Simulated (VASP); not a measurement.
# ZrOs (Pm-3m) in VASP: further runs

ZrOs is run at these levels: r2SCAN; tasks: single point, relaxation of cell and atoms.

Everything below comes from runs of VASP 6.6.1. Logs are shortened: lines on timing, memory, paths and dates and some standing lists are left out, and cuts for length are marked.

**1. The cell of the first run**

Symmetry: Pm-3m, No. 221, cubic system. Conventional cell: a = 3.185 Å, b = 3.185 Å, c = 3.185 Å, α = 90.00°, β = 90.00°, γ = 90.00°. Zr (site symmetry m-3m) has 8 Os at 2.76 Å and 6 Zr at 3.18 Å within 3.6 Å. Os (site symmetry m-3m) has 8 Zr at 2.76 Å and 6 Os at 3.18 Å within 3.6 Å.

**2. Single point, r2SCAN**

POSCAR

```
ZrOs
1.0
    3.1849251272      0.0000000000      0.0000000000
    0.0000000000      3.1849251272      0.0000000000
    0.0000000000      0.0000000000      3.1849251272
Zr Os
1 1
Direct
    0.5000000000      0.5000000000      0.5000000000
    0.0000000000      0.0000000000      0.0000000000
```

INCAR.step1

```
SYSTEM = ZrOs
PREC     = Accurate       ! precision mode
ENCUT    = 520            ! plane-wave cutoff, eV
ISMEAR   = 0              ! smearing method
SIGMA    = 0.1            ! smearing width, eV
LREAL    = .FALSE.        ! projectors in reciprocal space
LASPH    = .TRUE.         ! aspherical terms in the spheres
NELM     = 60             ! most SCF steps
NBANDS   = 17             ! bands
GGA      = PE             ! functional
ALGO     = Normal         ! electronic algorithm
EDIFF    = 1E-4           ! SCF threshold, eV
LWAVE    = .TRUE.         ! write WAVECAR
LCHARG   = .FALSE.        ! write CHGCAR
```

INCAR.step2

```
SYSTEM = ZrOs
PREC     = Accurate       ! precision mode
ENCUT    = 520            ! plane-wave cutoff, eV
EDIFF    = 1E-6           ! SCF threshold, eV
ISMEAR   = 0              ! smearing method
SIGMA    = 0.1            ! smearing width, eV
LREAL    = .FALSE.        ! projectors in reciprocal space
LASPH    = .TRUE.         ! aspherical terms in the spheres
NELM     = 60             ! most SCF steps
ALGO     = Normal         ! electronic algorithm
ISIF     = 2              ! what is computed and relaxed
LWAVE    = .FALSE.        ! write WAVECAR
LCHARG   = .FALSE.        ! write CHGCAR
METAGGA  = R2SCAN         ! meta-GGA
LMIXTAU  = .TRUE.       
NBANDS   = 17             ! bands
ISTART   = 1
```

KPOINTS

```
regular mesh
0
G
  6 6 6
  0 0 0
```

Potentials or basis: VASP PAW PBE potentials, release 64 (Zr_sv, Os).

On the command line:

```
$ cat potpaw_PBE.64/Zr_sv/POTCAR potpaw_PBE.64/Os/POTCAR > POTCAR
$ cp INCAR.step1 INCAR
$ mpirun -np 1 vasp_std > vasp.out
$ cp INCAR.step2 INCAR
$ mpirun -np 1 vasp_std > vasp.out
```

OUTCAR:

```text
SYSTEM = ZrOs
   PREC = Accurate
   ENCUT = 520
   EDIFF = 1E-6
   ISMEAR = 0
   LREAL = .FALSE.
   LASPH = .TRUE.
   NELM = 60
   ISIF = 2
   METAGGA = R2SCAN
   ISTART = 1

 ion  position               nearest neighbor table
   1  0.500  0.500  0.500-   2 2.76   2 2.76   2 2.76   2 2.76   2 2.76   2 2.76   2 2.76   2 2.76

   2  0.000  0.000  0.000-   1 2.76   1 2.76   1 2.76   1 2.76   1 2.76   1 2.76   1 2.76   1 2.76

  LATTYP: Found a simple cubic cell.
 ALAT       =     3.1849251272

  Lattice vectors:

 A1 = (   3.1849251272,   0.0000000000,   0.0000000000)
 A2 = (   0.0000000000,   3.1849251272,   0.0000000000)
 A3 = (   0.0000000000,   0.0000000000,   3.1849251272)

Analysis of symmetry for initial positions (statically):
=====================================================================
 Subroutine PRICEL returns:
 Original cell was already a primitive cell.

 Routine SETGRP: Setting up the symmetry group for a
 simple cubic supercell.

 Subroutine GETGRP returns: Found 48 space group operations
 (whereof 48 operations were pure point group operations)
 out of a pool of 48 trial point group operations.

The static configuration has the point symmetry O_h .

Analysis of symmetry for dynamics (positions and initial velocities):
=====================================================================
 Subroutine PRICEL returns:
 Original cell was already a primitive cell.

 Routine SETGRP: Setting up the symmetry group for a
 simple cubic supercell.

 Subroutine GETGRP returns: Found 48 space group operations
 (whereof 48 operations were pure point group operations)
 out of a pool of 48 trial point group operations.

The dynamic configuration has the point symmetry O_h .

 Subroutine INISYM returns: Found 48 space group operations
 (whereof 48 operations are pure point group operations),
 and found     1 'primitive' translations

----------------------------------------------------------------------------------------

                                     Primitive cell

  volume of cell :      32.3071

  direct lattice vectors                    reciprocal lattice vectors
     3.184925127  0.000000000  0.000000000     0.313979124  0.000000000  0.000000000
     0.000000000  3.184925127  0.000000000     0.000000000  0.313979124  0.000000000
     0.000000000  0.000000000  3.184925127     0.000000000  0.000000000  0.313979124

  length of vectors
[... 76 lines left out ...]
   NELM   =     60;   NELMIN=  2; NELMDL=  0     # of ELM steps
   EDIFF  = 0.1E-05   stopping-criterion for ELM
   LREAL  =      F    real-space projection
   EDIFFG = 0.1E-04   stopping-criterion for IOM
   NSW    =      0    number of steps for IOM
   IBRION =     -1    ionic relax: 0-MD 1-quasi-New 2-CG
   NFREE  =      0    steps in history (QN), initial steepest desc. (CG)
   ISIF   =      2    stress and relaxation
   ISYM   =      2    0-nonsym 1-usesym 2-fastsym
   POTIM  = 0.5000    time-step for ionic-motion
   TEBEG  =    0.0;   TEEND  =   0.0 temperature during run
   PSTRESS=    0.0 pullay stress
   NELECT =      20.0000    total number of electrons
   NUPDOWN=      -1.0000    fix difference up-down
   EMIN   =  10.00;   EMAX   =-10.00  energy-range for DOS
   EFERMI =   0.00;   METHOD = LEGACY
   ISMEAR =     0;   SIGMA  =   0.10  broadening in eV -4-tet -1-fermi 0-gaus
   EFERMI_NEDOS =   21; number of points for ismear=-14 and -15
   IALGO  =     38    algorithm
   IMIX   =      4    mixing-type and parameters
     AMIX     =   0.40;   BMIX     =  1.00
     AMIX_MAG =   1.60;   BMIX_MAG =  1.00
  volume/ion in A,a.u.               =      16.15       109.01
  Fermi-wavevector in a.u.,A,eV,Ry     =   1.395251  2.636642 26.486797  1.946725
  Thomas-Fermi vector in A             =   2.518721
   LORBIT       =      0    0 simple, 1 ext, 2 COOP (PROOUT), +10 PAW based schemes
   METAGGA = R2SCAN    functional components
   LHFCALC =     F    Hartree Fock is set to
   AEXX    =    0.0000 exact exchange contribution
   IVDW    =     0    specifies the selected vdW correction
   LEPSILON=     F    determine dielectric tensor
   LRPA    =     F    only Hartree local field effects (RPA)
 non-spin polarized calculation
 Gauss-broadening in eV      SIGMA  =   0.10
  energy-cutoff  :      520.00
  volume of cell :       32.31
 maximum number of plane-waves:       912
 NGX is ok and might be reduce to    24
   NGX = 11   NGY = 11   NGZ = 11

 number of electron      20.0000000 magnetization

 Free energy of the ion-electron system (eV)
  ---------------------------------------------------
  ext. energy  EPLUGINS =         0.00000000
  ---------------------------------------------------
  free energy    TOTEN  =       -76.84414499 eV

  energy without entropy =      -76.83846242  energy(sigma->0) =      -76.84130371

 E-fermi :  10.9809     XC(G=0): -14.1454

 val. band max:       10.9634505492   @ k =   0.5000   0.1667   0.0000
 cond. band min:      11.0445511685   @ k =   0.5000   0.5000   0.1667
 fundamental gap:      0.0811006193
 Fermi energy:        10.9808712795

 k-point     1 :       0.0000    0.0000    0.0000
  band No.  band energies     occupation
      1     -39.5149      2.00000
      2     -16.6524      2.00000
      3     -16.6524      2.00000
      4     -16.6524      2.00000
      5       2.0502      2.00000
      6       4.8087      2.00000
[... 377 lines left out ...]
      4     -17.1835      2.00000
      5       7.4371      2.00000
      6       7.4371      2.00000
[... 9 lines left out ...]
     16      22.9098      0.00000
     17      22.9098      0.00000

------------------------ aborting loop because EDIFF is reached ----------------------------------------

  FORCE on cell =-STRESS in cart. coord.  units (eV):
  Direction    XX          YY          ZZ          XY          YZ          ZX
  --------------------------------------------------------------------------------------
  -------------------------------------------------------------------------------------
  Total        4.3642222      4.3642222      4.3642222      0.0000000     -0.0000000     -0.0000000
  in kB      216.4311456    216.4311456    216.4311456      0.0000000     -0.0000000     -0.0000000
  external PRESSURE =     216.4311456 kB  Pullay stress =       0.0000000 kB

 VOLUME and BASIS-vectors are now :
 -----------------------------------------------------------------------------
  energy-cutoff  :      520.00
  volume of cell :       32.31
      direct lattice vectors                 reciprocal lattice vectors
     3.184925127  0.000000000  0.000000000     0.313979124  0.000000000  0.000000000
     0.000000000  3.184925127  0.000000000     0.000000000  0.313979124  0.000000000
     0.000000000  0.000000000  3.184925127     0.000000000  0.000000000  0.313979124

 POSITION                                       TOTAL-FORCE (eV/Angst)
 -----------------------------------------------------------------------------------
      1.59246      1.59246      1.59246         0.000000      0.000000      0.000000
      0.00000      0.00000      0.00000         0.000000      0.000000      0.000000
 -----------------------------------------------------------------------------------
    total drift:                                0.000000     -0.000000     -0.000000

  FREE ENERGIE OF THE ION-ELECTRON SYSTEM (eV)
  ---------------------------------------------------
  free  energy   TOTEN  =       -76.8441449878 eV

  energy  without entropy=      -76.8384624228  energy(sigma->0) =      -76.84130371
```

OSZICAR.step1:

```text
N       E                     dE             d eps       ncg     rms          rms(c)
DAV:   1     0.151357119567E+03    0.15136E+03   -0.10683E+04   712   0.117E+03
DAV:   2    -0.127642324997E+02   -0.16412E+03   -0.15666E+03   759   0.348E+02
DAV:   3    -0.209792701904E+02   -0.82150E+01   -0.81246E+01  1066   0.679E+01
DAV:   4    -0.214398951313E+02   -0.46062E+00   -0.45886E+00   838   0.103E+01
DAV:   5    -0.214520753408E+02   -0.12180E-01   -0.12179E-01   924   0.150E+00    0.225E+01
DAV:   6    -0.208061566886E+02    0.64592E+00   -0.88601E-01   781   0.728E+00    0.992E+00
DAV:   7    -0.206475174034E+02    0.15864E+00   -0.53742E-01   838   0.572E+00    0.213E+00
DAV:   8    -0.206305835660E+02    0.16934E-01   -0.10229E-01   952   0.239E+00    0.806E-01
DAV:   9    -0.206308771301E+02   -0.29356E-03   -0.11293E-02   749   0.103E+00    0.608E-02
DAV:  10    -0.206308569815E+02    0.20149E-04   -0.24376E-04   806   0.137E-01
   1 F= -.20630857E+02 E0= -.20628952E+02  d E =-.381074E-02
```

Run time: 30 s. Hardware: 1 thread of Intel Xeon Platinum 8488C (Sapphire Rapids), shared host; peak memory 0.15 GiB.

Results:

- Free energy: -76.8441 eV
- Pressure: 21.6 GPa
- Band gap on the k mesh: zero (bands 10 and 11 overlap by 1.79 eV)

Levels at points of the mesh, in eV from the Fermi level:
| k point | band 8 | band 9 | band 10 | band 11 | band 12 | band 13 |
| --- | --- | --- | --- | --- | --- | --- |
| (0.00, 0.00, 0.00) | -2.13 | -2.13 | -2.13 | 2.35 | 2.35 | 5.73 |
| (0.50, 0.00, 0.00) | -2.26 | -2.26 | -1.48 | -1.17 | 0.91 | 0.91 |
| (0.50, 0.50, 0.00) | -4.11 | 0.51 | 0.62 | 1.20 | 1.20 | 3.02 |
| (0.50, 0.50, 0.50) | -2.67 | -2.67 | -2.67 | 0.63 | 0.63 | 4.44 |

Caveat: the cell stands under pressure; the PAW data sets were made with another functional, which shifts forces and pressure a little; spin-orbit coupling is left out, which moves the levels of the heavy elements.

**3. Single point, r2SCAN**

This run uses another cell than the first one, of 17.57 Å³/atom.

POSCAR

```
ZrOs
1.0
    3.2754591507      0.0000000000      0.0000000000
    0.0000000000      3.2754591507      0.0000000000
    0.0000000000      0.0000000000      3.2754591507
Zr Os
1 1
Direct
    0.5000000000      0.5000000000      0.5000000000
    0.0000000000      0.0000000000      0.0000000000
```

INCAR.step1

```
  PREC = Accurate
  ENCUT = 520
  ISMEAR = 0
  SIGMA = 0.1
  LREAL = F
  LASPH = T
  NELM = 100
  NBANDS = 17
  GGA = PE
  ALGO = Normal
  EDIFF = 1E-4
  LWAVE = T
  LCHARG = F
```

INCAR.step2

```
  PREC = Accurate
  ENCUT = 520
  EDIFF = 1E-7
  ISMEAR = 0
  SIGMA = 0.1
  LREAL = F
  LASPH = T
  NELM = 100
  ALGO = Normal
  ISIF = 2
  LWAVE = F
  LCHARG = T
  METAGGA = R2SCAN
  LMIXTAU = T
  LELF = T
  LVHAR = T
  NBANDS = 17
  ISTART = 1
```

KPOINTS

```
Automatic mesh
0
Gamma
  6 6 6
```

Potentials or basis: VASP PAW PBE potentials, release 64 (Zr_sv, Os).

On the command line:

```
$ cat potpaw_PBE.64/Zr_sv/POTCAR potpaw_PBE.64/Os/POTCAR > POTCAR
$ cp INCAR.step1 INCAR
$ mpirun -np 1 vasp_std > vasp.out
$ cp INCAR.step2 INCAR
$ mpirun -np 1 vasp_std > vasp.out
```

It took 31 s on 1 thread of Intel Xeon Platinum 8488C (Sapphire Rapids), shared host; peak memory 0.15 GiB.

The run converged. Its results:

```yaml
Free_energy: -77.0274 eV
Pressure: 0.2 GPa
Band_gap_on_the_k_mesh: zero (bands 10 and 11 overlap by 1.59 eV)
```

Levels at points of the mesh, in eV from the Fermi level:
```tsv
k point	band 7	band 8	band 9	band 10	band 11	band 12	band 13	band 14
(0.00, 0.00, 0.00)	-5.43	-1.89	-1.89	-1.89	2.25	2.25	5.22	5.22
(0.50, 0.00, 0.00)	-3.70	-2.05	-2.05	-1.10	-1.03	0.96	0.96	0.99
(0.50, 0.50, 0.00)	-3.64	-3.64	0.48	0.56	0.94	0.94	2.83	5.20
(0.50, 0.50, 0.50)	-3.32	-2.37	-2.37	-2.37	0.58	0.58	3.94	5.38
```

Caveat: the PAW data sets were made with another functional, which shifts forces and pressure a little; spin-orbit coupling is left out, which moves the levels of the heavy elements.

**4. Single point, r2SCAN**

This run uses another cell than the first one, of 17.53 Å³/atom.

POSCAR

```
ZrOs
1.0
    3.2730036845      0.0000000000      0.0000000000
    0.0000000000      3.2730036845      0.0000000000
    0.0000000000      0.0000000000      3.2730036845
Zr Os
1 1
Direct
    0.5000000000      0.5000000000      0.5000000000
    0.0000000000      0.0000000000      0.0000000000
```

INCAR.step1

```
SYSTEM = ZrOs
PREC = Accurate
ENCUT = 520
ISMEAR = 0
SIGMA = 0.1
LREAL = .False.
LASPH = .True.
NELM = 60
NBANDS = 17
GGA = PE
ALGO = Normal
EDIFF = 1E-4
LWAVE = .True.
LCHARG = .False.
```

INCAR.step2

```
SYSTEM = ZrOs
PREC = Accurate
ENCUT = 520
EDIFF = 1E-6
ISMEAR = 0
SIGMA = 0.1
LREAL = .False.
LASPH = .True.
NELM = 60
ALGO = Normal
ISIF = 2
LWAVE = .False.
LCHARG = .True.
METAGGA = R2SCAN
LMIXTAU = .True.
LELF = .True.
LVHAR = .True.
NBANDS = 17
ISTART = 1
```

KPOINTS

```
Automatic mesh
0
Gamma
  12 12 12
  0 0 0
```

On the command line:

```
$ cat potpaw_PBE.64/Zr_sv/POTCAR potpaw_PBE.64/Os/POTCAR > POTCAR
$ cp INCAR.step1 INCAR
$ mpirun -np 1 vasp_std > vasp.out
$ cp INCAR.step2 INCAR
$ mpirun -np 1 vasp_std > vasp.out
```

It took 80 s on 1 thread of Intel Xeon Platinum 8488C (Sapphire Rapids), shared host; peak memory 0.18 GiB.

Results (log left out):

- Free energy: -77.0891 eV
- Pressure: 0.1 GPa
- Band gap on the k mesh: zero (bands 10 and 11 overlap by 1.60 eV)

Levels at points of the mesh, in eV from the Fermi level:
| k point | band 8 | band 9 | band 10 | band 11 | band 12 | band 13 |
| --- | --- | --- | --- | --- | --- | --- |
| (0.00, 0.00, 0.00) | -1.68 | -1.68 | -1.68 | 2.43 | 2.43 | 5.40 |
| (0.50, 0.00, 0.00) | -1.83 | -1.83 | -0.95 | -0.81 | 1.11 | 1.11 |
| (0.50, 0.50, 0.00) | -3.45 | 0.71 | 0.77 | 1.13 | 1.13 | 3.01 |
| (0.50, 0.50, 0.50) | -2.21 | -2.21 | -2.21 | 0.81 | 0.81 | 4.14 |

Caveat: the PAW data sets were made with another functional, which shifts forces and pressure a little; spin-orbit coupling is left out, which moves the levels of the heavy elements.

**5. Relaxation of cell and atoms, r2SCAN**

POSCAR

```
ZrOs
1.0
    3.1849251272      0.0000000000      0.0000000000
    0.0000000000      3.1849251272      0.0000000000
    0.0000000000      0.0000000000      3.1849251272
Zr Os
1 1
Direct
    0.5000000000      0.5000000000      0.5000000000
    0.0000000000      0.0000000000      0.0000000000
```

INCAR.step1

```
  ALGO = Normal
  EDIFF = 1E-4
  ENCUT = 600
  GGA = PE
  ISMEAR = 0
  LASPH = True
  LCHARG = False
  LREAL = False
  LWAVE = True
  NELM = 80
  PREC = Accurate
  SIGMA = 0.1
```

INCAR.step2

```
  ALGO = Normal
  EDIFF = 1E-7
  EDIFFG = -0.05
  ENCUT = 600
  IBRION = 2
  ISIF = 3
  ISMEAR = 0
  ISTART = 1
  LASPH = True
  LCHARG = False
  LMIXTAU = True
  LREAL = False
  LWAVE = False
  METAGGA = R2SCAN
  NELM = 80
  NSW = 80
  PREC = Accurate
  SIGMA = 0.1
```

KPOINTS

```
k-points
0
Gamma
  6 6 6
```

On the command line:

```
$ cat potpaw_PBE.64/Zr_sv/POTCAR potpaw_PBE.64/Os/POTCAR > POTCAR
$ cp INCAR.step1 INCAR
$ mpirun -np 1 vasp_std > vasp.out
$ cp INCAR.step2 INCAR
$ mpirun -np 1 vasp_std > vasp.out
```

Wall time 3 min (1 thread of Intel Xeon Platinum 8488C (Sapphire Rapids), shared host); peak memory 0.18 GiB.

The run converged. Its results:

| Item | Value |
| --- | --- |
| Free energy | -77.0248 eV |
| Relaxed volume | 17.60 Å³/atom |
| Relaxed cell | a = 3.277 Å, b = 3.277 Å, c = 3.277 Å, α = 90.00°, β = 90.00°, γ = 90.00° |
| Space group after relaxing (to 0.1 Å) | Pm-3m (No. 221) |
| Energy gained by relaxing | 91.4 meV/atom |
| Ionic steps | 4 |
| Pressure after relaxing | -0.1 GPa |
| Band gap on the k mesh | zero (bands 10 and 11 overlap by 1.59 eV) |

The path:
| step | energy change (eV) | largest force (eV/Å) | pressure (GPa) | volume (Å³) |
| --- | --- | --- | --- | --- |
| 1 | 0.0000 | 0.0000 | 21.68 | 32.31 |
| 2 | 0.7826 | 0.0000 | -30.22 | 43.64 |
| 3 | -0.1819 | 0.0000 | -1.33 | 35.40 |
| 4 | -0.1828 | 0.0000 | -0.12 | 35.20 |

Final structure:
```xyz
2
Lattice="3.2772 0.0000 0.0000 0.0000 3.2772 0.0000 0.0000 0.0000 3.2772" Properties=species:S:1:pos:R:3 pbc="T T T"
Zr    1.6386    1.6386    1.6386
Os    0.0000    0.0000    0.0000
```

Levels at points of the mesh, in eV from the Fermi level:
| k point | band 7 | band 8 | band 9 | band 10 | band 11 | band 12 | band 13 | band 14 |
| --- | --- | --- | --- | --- | --- | --- | --- | --- |
| (0.00, 0.00, 0.00) | -5.41 | -1.88 | -1.88 | -1.88 | 2.25 | 2.25 | 5.21 | 5.21 |
| (0.50, 0.00, 0.00) | -3.69 | -2.05 | -2.05 | -1.09 | -1.03 | 0.96 | 0.96 | 0.98 |
| (0.50, 0.50, 0.00) | -3.63 | -3.63 | 0.48 | 0.56 | 0.94 | 0.94 | 2.82 | 5.19 |
| (0.50, 0.50, 0.50) | -3.32 | -2.36 | -2.36 | -2.36 | 0.58 | 0.58 | 3.93 | 5.37 |

Caveat: the PAW data sets were made with another functional, which shifts forces and pressure a little; spin-orbit coupling is left out, which moves the levels of the heavy elements. Zero-point motion and thermal expansion aren't in these numbers.

**6. Summary**

```tsv
task	cell	k mesh	cutoff (eV)	gap on the mesh (eV)	pressure (GPa)
single point	a = 3.185 Å, 2 atoms	6 × 6 × 6	520	none	21.6
single point	a = 3.275 Å, 2 atoms	6 × 6 × 6	520	none	0.2
single point	a = 3.273 Å, 2 atoms	12 × 12 × 12	520	none	0.1
relaxation of cell and atoms	relaxed from a = 3.185 Å, 2 atoms	6 × 6 × 6	600	none	-0.1
```

Alike in all rows: level r2SCAN; potentials or basis VASP PAW PBE potentials, release 64 (Zr_sv, Os); no spin polarisation; smearing gaussian 0.1 eV.

Caveats: the PAW data sets were made with another functional, which shifts forces and pressure a little; spin-orbit coupling is left out, which moves the levels of the heavy elements; the cell stands under pressure (at least some runs).

Absolute energies hang on the potentials; compare differences alone.

The gap in the log of VASP goes by the Fermi energy; the results here count the filled bands.